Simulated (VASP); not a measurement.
# ZrSeBr: pressure against volume, fitted and tested on a withheld row

System: ZrSeBr, 1 Zr, 1 Se and 1 Br in the cell, space group P-6m2. From the study “ZrSeBr: structure and properties in VASP”.

Method: BLYP; plane waves and PAW (Zr_sv, Se, Br); invented cell (VASP 6.6.1). Settings shared by all rows: PAW datasets (Zr_sv, Se, Br), PAW release PBE 64, 5×5×7 k-mesh, ENCUT 400 eV, ISMEAR 0, SIGMA 0.05 eV. Spin-orbit coupling is left out; it would split some degenerate bands. The k-sampling is coarse for a metal, so the Fermi level, pressures and the shape of the cell carry errors. With an odd electron count and no spin the cell is a metal by construction. All values are for a static lattice at zero temperature.

Each row is one run; the cell is scaled evenly and the fractional positions agree within 0.0002.

Computed values, one withheld:

```
volume (Å³/atom)  pressure (GPa)
          22.458           4.103
          22.936           2.588
          23.414               ?
          23.892           0.001
          24.369          -1.083
          24.847          -2.053
          25.325          -2.922
```

Q: What pressure should the row at volume = 23.414 Å³/atom hold? Fit a suitable law to the other rows.

**Law.** The bulk modulus is B = −dP/d ln V, and it changes with volume, so the pressure is fitted as a parabola in u = ln(V/23.892). In symbols, P = c0 + c1 u + c2 u², with pressure in GPa.

**Fit.** Least squares on 6 rows gives c0 = 0.005769, c1 = -57.9126 and c2 = 132.901.

```csv
volume (Å³/atom),u,computed,fit,computed − fit
22.458,-0.061897,4.103,4.0995,0.0035
22.936,-0.040836,2.588,2.5923,-0.0043
23.892,0,0.001,0.0058,-0.0048
24.369,0.019768,-1.083,-1.0871,0.0041
24.847,0.039193,-2.053,-2.0599,0.0069
25.325,0.058248,-2.922,-2.9166,-0.0054
```

At V = 23.892, where u = 0, the slope gives B = −dP/d ln V = 57.9 GPa. The fit crosses zero pressure at u = 1.0e-4, V = 23.89 Å³/atom.

Shape and fractional positions are held, so this modulus can lie above that of a cell free to relax.

**Prediction.** At volume = 23.414 Å³/atom, u = -0.02021, so the law predicts 1.2304 GPa. The computed value is 1.220 GPa, 0.0104 below the prediction (0.8 % of it). The row lies between fitted rows, so this is an interpolation. The miss is 2.1 times the rms residual of the fit, 0.0049.

Wall times in the study that this comes from, which may hold more runs than are used here (VASP, SCF, BLYP, ZrSeBr, 3 atoms, k-mesh 5×5×7, cutoff 400 eV): 6 runs, 11 to 16 s each, on 1 MPI rank of Intel Xeon 6975P-C (Granite Rapids), shared host.

[Lines on the potential files, build, host, timing and source positions are cut from VASP's logs without a mark.]

[Logs are printed without paths, hosts, clocks, repeated set-up lines and the standing remarks that a program may print on its own settings, such as how far it seeks lower states.]

[Hosts, paths, dates, database ids (printed as entryN), source tags and the programs' standing remarks are cut or masked in the printed files.]

[A measured line is paired with the nearest computed mode of its activity, which favours agreement.]

[In band tables of VASP the shares of atoms and orbitals are scaled to a sum of 1 inside the atoms' spheres.]
